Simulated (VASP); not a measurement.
# Si16C15N (a cell with a defect) in VASP: a series of runs

Si16C15N (a cell with a defect) is run at these levels: PBE; tasks: single point, relaxation of the atoms.

Everything below comes from runs of VASP 6.6.1. Logs are shortened: lines on timing, memory, paths and dates and some standing lists are left out, and cuts for length are marked.

**1. The cell of the first run**

The cell holds a defect, 32 atoms: a = 6.188 Å, b = 6.188 Å, c = 10.129 Å, α = 90.00°, β = 90.00°, γ = 120.00°.

**2. Single point, PBE**

The input, INCAR:

```
PREC = Accurate
ENCUT = 520
EDIFF = 1E-6
ISMEAR = -1
SIGMA = 0.01
LREAL = Auto
LASPH = True
NELM = 120
ALGO = Normal
ISIF = 2
LWAVE = False
LCHARG = True
GGA = PE
LELF = True
LVHAR = True
NELECT = 128.0
NBANDS = 86
GGA_COMPAT = False
```

The input, KPOINTS:

```
Automatic mesh
0
Gamma
  2 2 2
  0.5 0.5 0.5
```

The input, POSCAR:

```
Si16C15N
1.0
    6.1879230256      0.0000000581      0.0000000000
   -3.0939615631      5.3588985078      0.0000000000
    0.0000000000      0.0000000000     10.1287833594
Si C N
16 15 1
Direct
    0.3358260699      0.1659072732      0.9391626566
    0.1658491430      0.3350704231      0.4384652154
    0.0043348442      0.0049853510      0.6869419385
   -0.0010920889      0.0008284020      0.1882378927
    0.3357058139      0.6679546903      0.9390170156
    0.1668539412      0.8355157673      0.4371705292
    0.0033038016      0.4972889704      0.6868156798
   -0.0012727878      0.5021564121      0.1882322905
    0.8335148815      0.1659721340      0.9390298875
    0.6656519721      0.3343315937      0.4370976519
    0.5015597461     -0.0008195303      0.6858144534
    0.4992214980      0.0014566200      0.1885929932
    0.8350611886      0.6668274028      0.9409874641
    0.6657628716      0.8353678450      0.4371780315
    0.4952928995      0.4961767405      0.6867469722
    0.5000490387      0.5019173230      0.1882188106
    0.3364897619      0.1643095538      0.7511970339
    0.1649388017      0.3359329257      0.2502949809
   -0.0009584398     -0.0013389073      0.5023974775
    0.0007441942      0.0004464492     -0.0007733677
    0.3362248749      0.6668623163      0.7510879291
    0.1649557663      0.8358008488      0.2503768610
   -0.0010121701      0.5022384830      0.5023568351
    0.0006320794      0.5011428459     -0.0007443493
    0.8339820673      0.1646866595      0.7511159297
    0.6651245675      0.3359502365      0.2503118583
    0.5003534016      0.0010507821      0.5006172637
    0.5009095599      0.0006557941      0.0014289868
    0.6652698016      0.8356274271      0.2503000435
    0.5023961814      0.5022006494      0.5023372644
    0.5015682475      0.5009991235     -0.0008059288
    0.8351569937      0.6655362256      0.7504993267
```

Potentials or basis: VASP PAW PBE potentials, release 64 (Si, C, N).

Launch:

```
$ cat potpaw_PBE.64/Si/POTCAR potpaw_PBE.64/C/POTCAR potpaw_PBE.64/N/POTCAR > POTCAR
$ mpirun -np 1 vasp_std > vasp.out
```

OUTCAR:

```text
PREC = Accurate
   ENCUT = 520
   EDIFF = 1E-6
   ISMEAR = -1
   LREAL = Auto
   LASPH = True
   NELM = 120
   ISIF = 2
   GGA = PE
   NELECT = 128.0

 ion  position               nearest neighbor table
   1  0.336  0.166  0.939-  28 1.88  31 1.90  20 1.90  17 1.90  12 3.08   9 3.08   5 3.08  13 3.09
                            13 3.09  16 3.10   4 3.10   5 3.11   9 3.11  15 3.11   3 3.11  11 3.12
   2  0.166  0.335  0.438-  23 1.90  18 1.91  19 1.92  30 1.92   7 3.06  15 3.07   3 3.08  10 3.09
                            14 3.09   6 3.09   6 3.09  14 3.09  10 3.10   8 3.10   4 3.10  16 3.10
   3  0.004  0.005  0.687-  19 1.87  25 1.88  17 1.90  32 1.93  15 3.04   7 3.05   2 3.08   6 3.09
                            11 3.09  11 3.09   9 3.11   1 3.11  14 3.11   7 3.14  13 3.15
   4  0.999  0.001  0.188-  22 1.88  29 1.90  18 1.90  20 1.91  13 3.08   9 3.08   8 3.09  16 3.09
                            14 3.09   6 3.09  12 3.09  12 3.09  16 3.10   1 3.10   8 3.10   2 3.10
   5  0.336  0.668  0.939-  31 1.88  28 1.89  24 1.90  21 1.90   1 3.08   9 3.08  16 3.08  13 3.09
                            13 3.09  12 3.10   8 3.10   9 3.11   1 3.11  15 3.11   7 3.11  11 3.12
   6  0.167  0.836  0.437-  22 1.89  19 1.89  27 1.90  23 1.90  12 3.08  10 3.09  14 3.09   4 3.09
                             8 3.09  11 3.09   3 3.09   2 3.09   2 3.09  14 3.10  10 3.10   7 3.11
   7  0.003  0.497  0.687-  23 1.87  25 1.90  21 1.90  32 1.91  15 3.05   3 3.05   2 3.06  11 3.09
                            11 3.09  10 3.11   9 3.11   6 3.11   5 3.11   3 3.14  15 3.14  13 3.15
   8  0.999  0.502  0.188-  18 1.89  26 1.90  22 1.90  24 1.91  13 3.06  16 3.09   4 3.09  10 3.09
                             6 3.09  12 3.09  12 3.09   9 3.10   4 3.10  16 3.10   2 3.10   5 3.10
   9  0.834  0.166  0.939-  20 1.88  28 1.89  24 1.90  25 1.90   1 3.08   5 3.08   4 3.08  13 3.09
                            13 3.09  12 3.10   8 3.10   5 3.11   1 3.11   7 3.11   3 3.11  11 3.12
  10  0.666  0.334  0.437-  26 1.89  30 1.89  27 1.90  23 1.90  12 3.09   6 3.09  14 3.09   8 3.09
                            16 3.09  15 3.09   2 3.09  11 3.09   2 3.10  14 3.10   6 3.10   7 3.11
  11  0.502  0.999  0.686-  27 1.88  17 1.89  21 1.90  25 1.90  14 3.07   6 3.09   3 3.09  15 3.09
                             7 3.09  10 3.09   7 3.09   3 3.09  15 3.09   5 3.12   9 3.12   1 3.12
  12  0.499  0.001  0.189-  29 1.89  28 1.90  22 1.90  26 1.90   1 3.08   6 3.08  14 3.08  10 3.09
                             8 3.09  16 3.09   4 3.09   4 3.09  16 3.09   8 3.09   5 3.10   9 3.10
  13  0.835  0.667  0.941-  24 1.87  31 1.88  20 1.88  32 1.93   8 3.06   4 3.08  16 3.08   9 3.09
                             5 3.09   1 3.09   1 3.09   5 3.09   9 3.09   7 3.15   3 3.15
  14  0.666  0.835  0.437-  27 1.89  29 1.89  30 1.90  19 1.90  11 3.07  12 3.08   6 3.09  10 3.09
                             4 3.09  16 3.09   2 3.09   2 3.09  10 3.10   6 3.10   3 3.11  15 3.11
  15  0.495  0.496  0.687-  30 1.87  21 1.88  17 1.89  32 1.93   3 3.04   7 3.05   2 3.07  10 3.09
                            11 3.09  11 3.09   1 3.11   5 3.11  14 3.11   7 3.14
  16  0.500  0.502  0.188-  26 1.88  29 1.90  18 1.90  31 1.91  13 3.08   5 3.08   8 3.09   4 3.09
                            10 3.09  14 3.09  12 3.09  12 3.09   1 3.10   4 3.10   8 3.10   2 3.10
  17  0.336  0.164  0.751-  11 1.89  15 1.89   3 1.90   1 1.90
  18  0.165  0.336  0.250-   8 1.89   4 1.90  16 1.90   2 1.91
  19  0.999  0.999  0.502-   3 1.87   6 1.89  14 1.90   2 1.92
  20  0.001  0.000  0.999-  13 1.88   9 1.88   1 1.90   4 1.91
  21  0.336  0.667  0.751-  15 1.88   7 1.90  11 1.90   5 1.90
  22  0.165  0.836  0.250-   4 1.88   6 1.89   8 1.90  12 1.90
[... 8 lines left out ...]
  31  0.502  0.501  0.999-  13 1.88   5 1.88   1 1.90  16 1.91
  32  0.835  0.666  0.750-   7 1.91  13 1.93   3 1.93  15 1.93

  LATTYP: Found a hexagonal cell.
 ALAT       =     6.1879230256
 C/A-ratio  =     1.6368631797

  Lattice vectors:

 A1 = (   6.1879230256,   0.0000000581,   0.0000000000)
[... 46 lines left out ...]
   TEBEG  =    0.0;   TEEND  =   0.0 temperature during run
   PSTRESS=    0.0 pullay stress
   NELECT =     128.0000    total number of electrons
   NUPDOWN=      -1.0000    fix difference up-down
   EMIN   =  10.00;   EMAX   =-10.00  energy-range for DOS
   EFERMI =   0.00;   METHOD = LEGACY
   ISMEAR =    -1;   SIGMA  =   0.01  broadening in eV -4-tet -1-fermi 0-gaus
   EFERMI_NEDOS =   21; number of points for ismear=-14 and -15
   IALGO  =     38    algorithm
   IMIX   =      4    mixing-type and parameters
     AMIX     =   0.40;   BMIX     =  1.00
     AMIX_MAG =   1.60;   BMIX_MAG =  1.00
  volume/ion in A,a.u.               =      10.50        70.83
  Fermi-wavevector in a.u.,A,eV,Ry     =   1.186913  2.242940 19.167379  1.408763
  Thomas-Fermi vector in A             =   2.323076
   LORBIT       =      0    0 simple, 1 ext, 2 COOP (PROOUT), +10 PAW based schemes
   GGA     = PE    functional components
   LHFCALC =     F    Hartree Fock is set to
   AEXX    =    0.0000 exact exchange contribution
   IVDW    =     0    specifies the selected vdW correction
   LEPSILON=     F    determine dielectric tensor
   LRPA    =     F    only Hartree local field effects (RPA)
 non-spin polarized calculation
  energy-cutoff  :      520.00
  volume of cell :      335.88
 maximum number of plane-waves:      9064
 NGX is ok and might be reduce to    48
   NGX = 23   NGY = 23   NGZ = 37

 number of electron     128.0000003 magnetization

 Free energy of the ion-electron system (eV)
  ---------------------------------------------------
  ext. energy  EPLUGINS =         0.00000000
  ---------------------------------------------------
  free energy    TOTEN  =      -250.69432281 eV

  energy without entropy =     -250.69432281  energy(sigma->0) =     -250.69432281

 E-fermi :   8.1354     XC(G=0): -11.2565

 val. band max:        7.8443721660   @ k =  -0.2500   0.2500   0.2500
 cond. band min:      10.4670893887   @ k =   0.2500  -0.2500   0.2500
 fundamental gap:      2.6227172228
 Fermi energy:         8.1353563139

 k-point     1 :       0.2500    0.2500    0.2500
  band No.  band energies     occupation
      1      -8.4279      2.00000
      2      -6.2554      2.00000
      3      -5.7949      2.00000
      4      -5.4651      2.00000
      5      -5.1253      2.00000
      6      -4.8642      2.00000
[... 937 lines left out ...]
     75      13.1796      0.00000
     76      13.2449      0.00000
 [bands above 76 left out]

------------------------ aborting loop because EDIFF is reached ----------------------------------------

  FORCE on cell =-STRESS in cart. coord.  units (eV):
  Direction    XX          YY          ZZ          XY          YZ          ZX
  --------------------------------------------------------------------------------------
  -------------------------------------------------------------------------------------
  Total      -14.5327791    -15.8519622    -13.9740170     -1.1465735     -0.0560810      0.0521096
  in kB      -69.3236683    -75.6163815    -66.6582842     -5.4693380     -0.2675153      0.2485713
  external PRESSURE =     -70.5327780 kB  Pullay stress =       0.0000000 kB

 VOLUME and BASIS-vectors are now :
 -----------------------------------------------------------------------------
  energy-cutoff  :      520.00
  volume of cell :      335.88
      direct lattice vectors                 reciprocal lattice vectors
     6.187923026  0.000000058  0.000000000     0.161605112  0.093302757  0.000000000
    -3.093961563  5.358898508  0.000000000    -0.000000002  0.186605511  0.000000000
     0.000000000  0.000000000 10.128783359     0.000000000  0.000000000  0.098728541

 POSITION                                       TOTAL-FORCE (eV/Angst)
 -----------------------------------------------------------------------------------
      1.56476      0.88908      9.51258        -0.113774      0.058258      0.063903
     -0.01043      1.79561      4.44112         0.109869     -0.054204      0.122254
      0.01140      0.02672      6.95789         0.049965     -0.034906      0.046503
      6.17860      0.00444      1.90662        -0.097944      0.039625      0.125192
      0.01070      3.57950      9.51110        -0.115979      0.067644      0.080248
     -1.55257      4.47744      4.42801         0.105365     -0.057267      0.100182
[... 24 lines left out ...]
      1.55359      2.68480     10.12062         0.093816     -0.048479     -0.093683
      3.10874      3.56654      7.60165        -0.085054      0.055482     -0.002269
 -----------------------------------------------------------------------------------
    total drift:                               -0.012806     -0.027930     -0.047620

  FREE ENERGIE OF THE ION-ELECTRON SYSTEM (eV)
  ---------------------------------------------------
  free  energy   TOTEN  =      -250.6943228075 eV

  energy  without entropy=     -250.6943228075  energy(sigma->0) =     -250.69432281
```

Run time: 21 min. Hardware: 1 thread of AMD EPYC 7R13, shared host; peak memory 0.52 GiB.

What came out:

| Quantity | Value |
| --- | --- |
| Free energy | -250.6943 eV |
| Largest force | 0.239 eV/Å |

Forces in eV/Å, atoms in the order of the input:
```
Si  -0.114  0.058  0.064
Si   0.110 -0.054  0.122
Si   0.050 -0.035  0.047
Si  -0.098  0.040  0.125
Si  -0.116  0.068  0.080
Si   0.105 -0.057  0.100
Si   0.107 -0.041  0.102
Si  -0.103  0.069  0.128
Si  -0.112  0.067  0.080
Si   0.100 -0.052  0.108
Si   0.070 -0.027  0.125
Si  -0.081  0.068  0.118
Si  -0.118  0.060  0.094
Si   0.104 -0.055  0.093
Si   0.088 -0.003  0.075
Si  -0.077  0.084  0.126
C   -0.171  0.093 -0.112
C    0.176 -0.097 -0.129
C   -0.080  0.054 -0.095
C    0.090 -0.097 -0.099
C   -0.183  0.061 -0.104
C    0.159 -0.095 -0.118
C   -0.084  0.036 -0.088
C    0.070 -0.057 -0.118
C   -0.143  0.109 -0.104
C    0.164 -0.094 -0.113
C   -0.092  0.034 -0.114
C    0.084 -0.065 -0.096
C    0.164 -0.094 -0.105
C   -0.080  0.015 -0.096
C    0.094 -0.048 -0.094
N   -0.085  0.055 -0.002
```

Caveat: the k points lie up to 0.59 Å⁻¹ apart; the cell carries a net charge on a neutralising background, which shifts energy and pressure; the cell is charged against a uniform background, so pressure and absolute levels hang on convention.

**3. Relaxation of the atoms, PBE**

The input, INCAR:

```
SYSTEM = Si16C15N
  ALGO = Normal
  EDIFF = 1E-7
  EDIFFG = -0.03
  ENCUT = 520
  GGA = PE
  GGA_COMPAT = .False.
  IBRION = 2
  ISIF = 2
  ISMEAR = 0
  LASPH = .True.
  LCHARG = .False.
  LREAL = Auto
  LWAVE = .False.
  NELECT = 130.0
  NELM = 120
  NELMIN = 4
  NSW = 100
  PREC = Accurate
  SIGMA = 0.01
```

The input, KPOINTS:

```
Automatic mesh
0
Gamma
  1 1 1
  0.25 0.25 0.25
```

The input, POSCAR:

```
Si16C15N
1.0
    6.1879230300      0.0000000600      0.0000000000
   -3.0939615600      5.3588985100      0.0000000000
    0.0000000000      0.0000000000     10.1287833600
Si C N
16 15 1
Direct
    0.3333333300      0.1666666700      0.9378448600
    0.1666666700      0.3333333300      0.4378448600
    0.0000000000      0.0000000000      0.6879001300
    0.0000000000      0.0000000000      0.1879001300
    0.3333333300      0.6666666700      0.9378448600
    0.1666666700      0.8333333300      0.4378448600
    0.0000000000      0.5000000000      0.6879001300
    0.0000000000      0.5000000000      0.1879001300
    0.8333333300      0.1666666700      0.9378448600
    0.6666666700      0.3333333300      0.4378448600
    0.5000000000      0.0000000000      0.6879001300
    0.5000000000      0.0000000000      0.1879001300
    0.8333333300      0.6666666700      0.9378448600
    0.6666666700      0.8333333300      0.4378448600
    0.5000000000      0.5000000000      0.6879001300
    0.5000000000      0.5000000000      0.1879001300
    0.3333333300      0.1666666700      0.7498071200
    0.1666666700      0.3333333300      0.2498071200
    0.0000000000      0.0000000000      0.5004468900
    0.0000000000      0.0000000000      0.0004468900
    0.3333333300      0.6666666700      0.7498071200
    0.1666666700      0.8333333300      0.2498071200
    0.0000000000      0.5000000000      0.5004468900
    0.0000000000      0.5000000000      0.0004468900
    0.8333333300      0.1666666700      0.7498071200
    0.6666666700      0.3333333300      0.2498071200
    0.5000000000      0.0000000000      0.5004468900
    0.5000000000      0.0000000000      0.0004468900
    0.6666666700      0.8333333300      0.2498071200
    0.5000000000      0.5000000000      0.5004468900
    0.5000000000      0.5000000000      0.0004468900
    0.8333333300      0.6666666700      0.7498071200
```

Potentials or basis: VASP PAW PBE potentials, release 64 (Si, C, N).

Launch:

```
$ cat potpaw_PBE.64/Si/POTCAR potpaw_PBE.64/C/POTCAR potpaw_PBE.64/N/POTCAR > POTCAR
$ mpirun -np 1 vasp_std > vasp.out
```

Wall time 19 min (1 thread of AMD EPYC 7R13, shared host); peak memory 0.45 GiB.

Results (log left out):

| Quantity | Value |
| --- | --- |
| Free energy | -234.0904 eV |
| Energy gained by relaxing | 21.2 meV/atom |
| Ionic steps | 16 |
| Largest force after relaxing | 0.017 eV/Å |

Forces on the atoms (eV/Å):
```
Si  -0.001  0.000 -0.010
Si   0.000  0.000  0.005
Si   0.000 -0.004  0.006
Si   0.000  0.006 -0.002
Si   0.000 -0.001 -0.010
Si   0.001  0.001  0.010
Si  -0.003  0.002  0.006
Si   0.005 -0.003 -0.002
Si   0.001  0.000 -0.010
Si   0.000 -0.001  0.010
Si   0.000  0.000  0.017
Si   0.000  0.000 -0.009
Si   0.000  0.000  0.005
Si  -0.001  0.001  0.010
Si   0.003  0.002  0.006
Si  -0.005 -0.003 -0.002
C    0.001  0.000 -0.005
C    0.000  0.000  0.002
C    0.000 -0.002 -0.005
C    0.000  0.011  0.004
C    0.000  0.001 -0.005
C    0.000  0.000 -0.007
C   -0.002  0.001 -0.005
C    0.010 -0.006  0.004
C   -0.001  0.000 -0.005
C    0.000  0.000 -0.007
C    0.000  0.000 -0.010
C    0.000  0.000  0.006
C    0.000  0.000 -0.007
C    0.002  0.001 -0.005
C   -0.010 -0.006  0.004
N    0.000  0.000  0.013
```

The path:
```
step  energy change (eV)  largest force (eV/Å)  pressure (GPa)
   1              0.0000                1.6869            3.78
   2             -0.2101                1.3480            3.84
   3             -0.2510                0.7918            3.72
   4             -0.3993                0.7588            3.81
   5             -0.4764                1.0541            4.22
   6             -0.5422                1.3662            4.47
   7             -0.5500                1.5117            4.59
   8             -0.6320                0.6675            4.45
   9             -0.6342                0.7835            4.44
  10             -0.6683                0.3274            4.37
  11             -0.6724                0.1711            4.34
  12             -0.6781                0.0627            4.33
  13             -0.6782                0.0734            4.33
  14             -0.6795                0.0610            4.32
  15             -0.6796                0.0591            4.32
  16             -0.6798                0.0169            4.32
```

Final structure:
```yaml
crystal:
  lattice:
    - [6.18792, 0.00000, 0.00000]
    - [-3.09396, 5.35890, 0.00000]
    - [0.00000, 0.00000, 10.12878]
  atoms:
    - { symbol: Si, position: [0.33434, 0.16566, 0.93938] }
    - { symbol: Si, position: [0.16667, 0.33333, 0.45250] }
    - { symbol: Si, position: [0.01909, 0.03817, 0.68132] }
    - { symbol: Si, position: [0.00089, 0.00178, 0.18727] }
    - { symbol: Si, position: [0.33434, 0.66869, 0.93938] }
    - { symbol: Si, position: [0.16496, 0.83248, 0.43616] }
    - { symbol: Si, position: [0.01909, 0.48091, 0.68132] }
    - { symbol: Si, position: [0.00089, 0.49911, 0.18727] }
    - { symbol: Si, position: [0.83131, 0.16566, 0.93938] }
    - { symbol: Si, position: [0.66752, 0.33504, 0.43616] }
    - { symbol: Si, position: [0.50000, 0.00000, 0.68925] }
    - { symbol: Si, position: [0.50000, 0.00000, 0.18830] }
    - { symbol: Si, position: [0.83333, 0.66667, 0.92911] }
    - { symbol: Si, position: [0.66752, 0.83248, 0.43616] }
    - { symbol: Si, position: [0.46183, 0.48091, 0.68132] }
    - { symbol: Si, position: [0.49822, 0.49911, 0.18727] }
    - { symbol: C, position: [0.33777, 0.16223, 0.75575] }
    - { symbol: C, position: [0.16667, 0.33333, 0.25131] }
    - { symbol: C, position: [0.99621, 0.99243, 0.49786] }
    - { symbol: C, position: [0.99876, 0.99751, 0.99967] }
    - { symbol: C, position: [0.33777, 0.67554, 0.75575] }
    - { symbol: C, position: [0.16678, 0.83339, 0.24944] }
    - { symbol: C, position: [0.99621, 0.50379, 0.49786] }
    - { symbol: C, position: [0.99876, 0.50124, 0.99967] }
    - { symbol: C, position: [0.82446, 0.16223, 0.75575] }
    - { symbol: C, position: [0.66661, 0.33322, 0.24944] }
    - { symbol: C, position: [0.50000, 0.00000, 0.50055] }
    - { symbol: C, position: [0.50000, 0.00000, 0.00481] }
    - { symbol: C, position: [0.66661, 0.83339, 0.24944] }
    - { symbol: C, position: [0.50757, 0.50379, 0.49786] }
    - { symbol: C, position: [0.50249, 0.50124, 0.99967] }
    - { symbol: N, position: [0.83333, 0.66667, 0.75153] }
```

Levels at points of the mesh, in eV from the Fermi level:
| k point | band 63 | band 64 | band 65 | band 66 | band 67 | band 68 |
| --- | --- | --- | --- | --- | --- | --- |
| (0.25, 0.25, 0.25) | -3.65 | -3.36 | -0.08 | 0.86 | 1.28 | 1.34 |

Caveat: the k points lie up to 1.17 Å⁻¹ apart; the cell carries a net charge on a neutralising background, which shifts energy and pressure; the cell is charged against a uniform background, so pressure and absolute levels hang on convention.
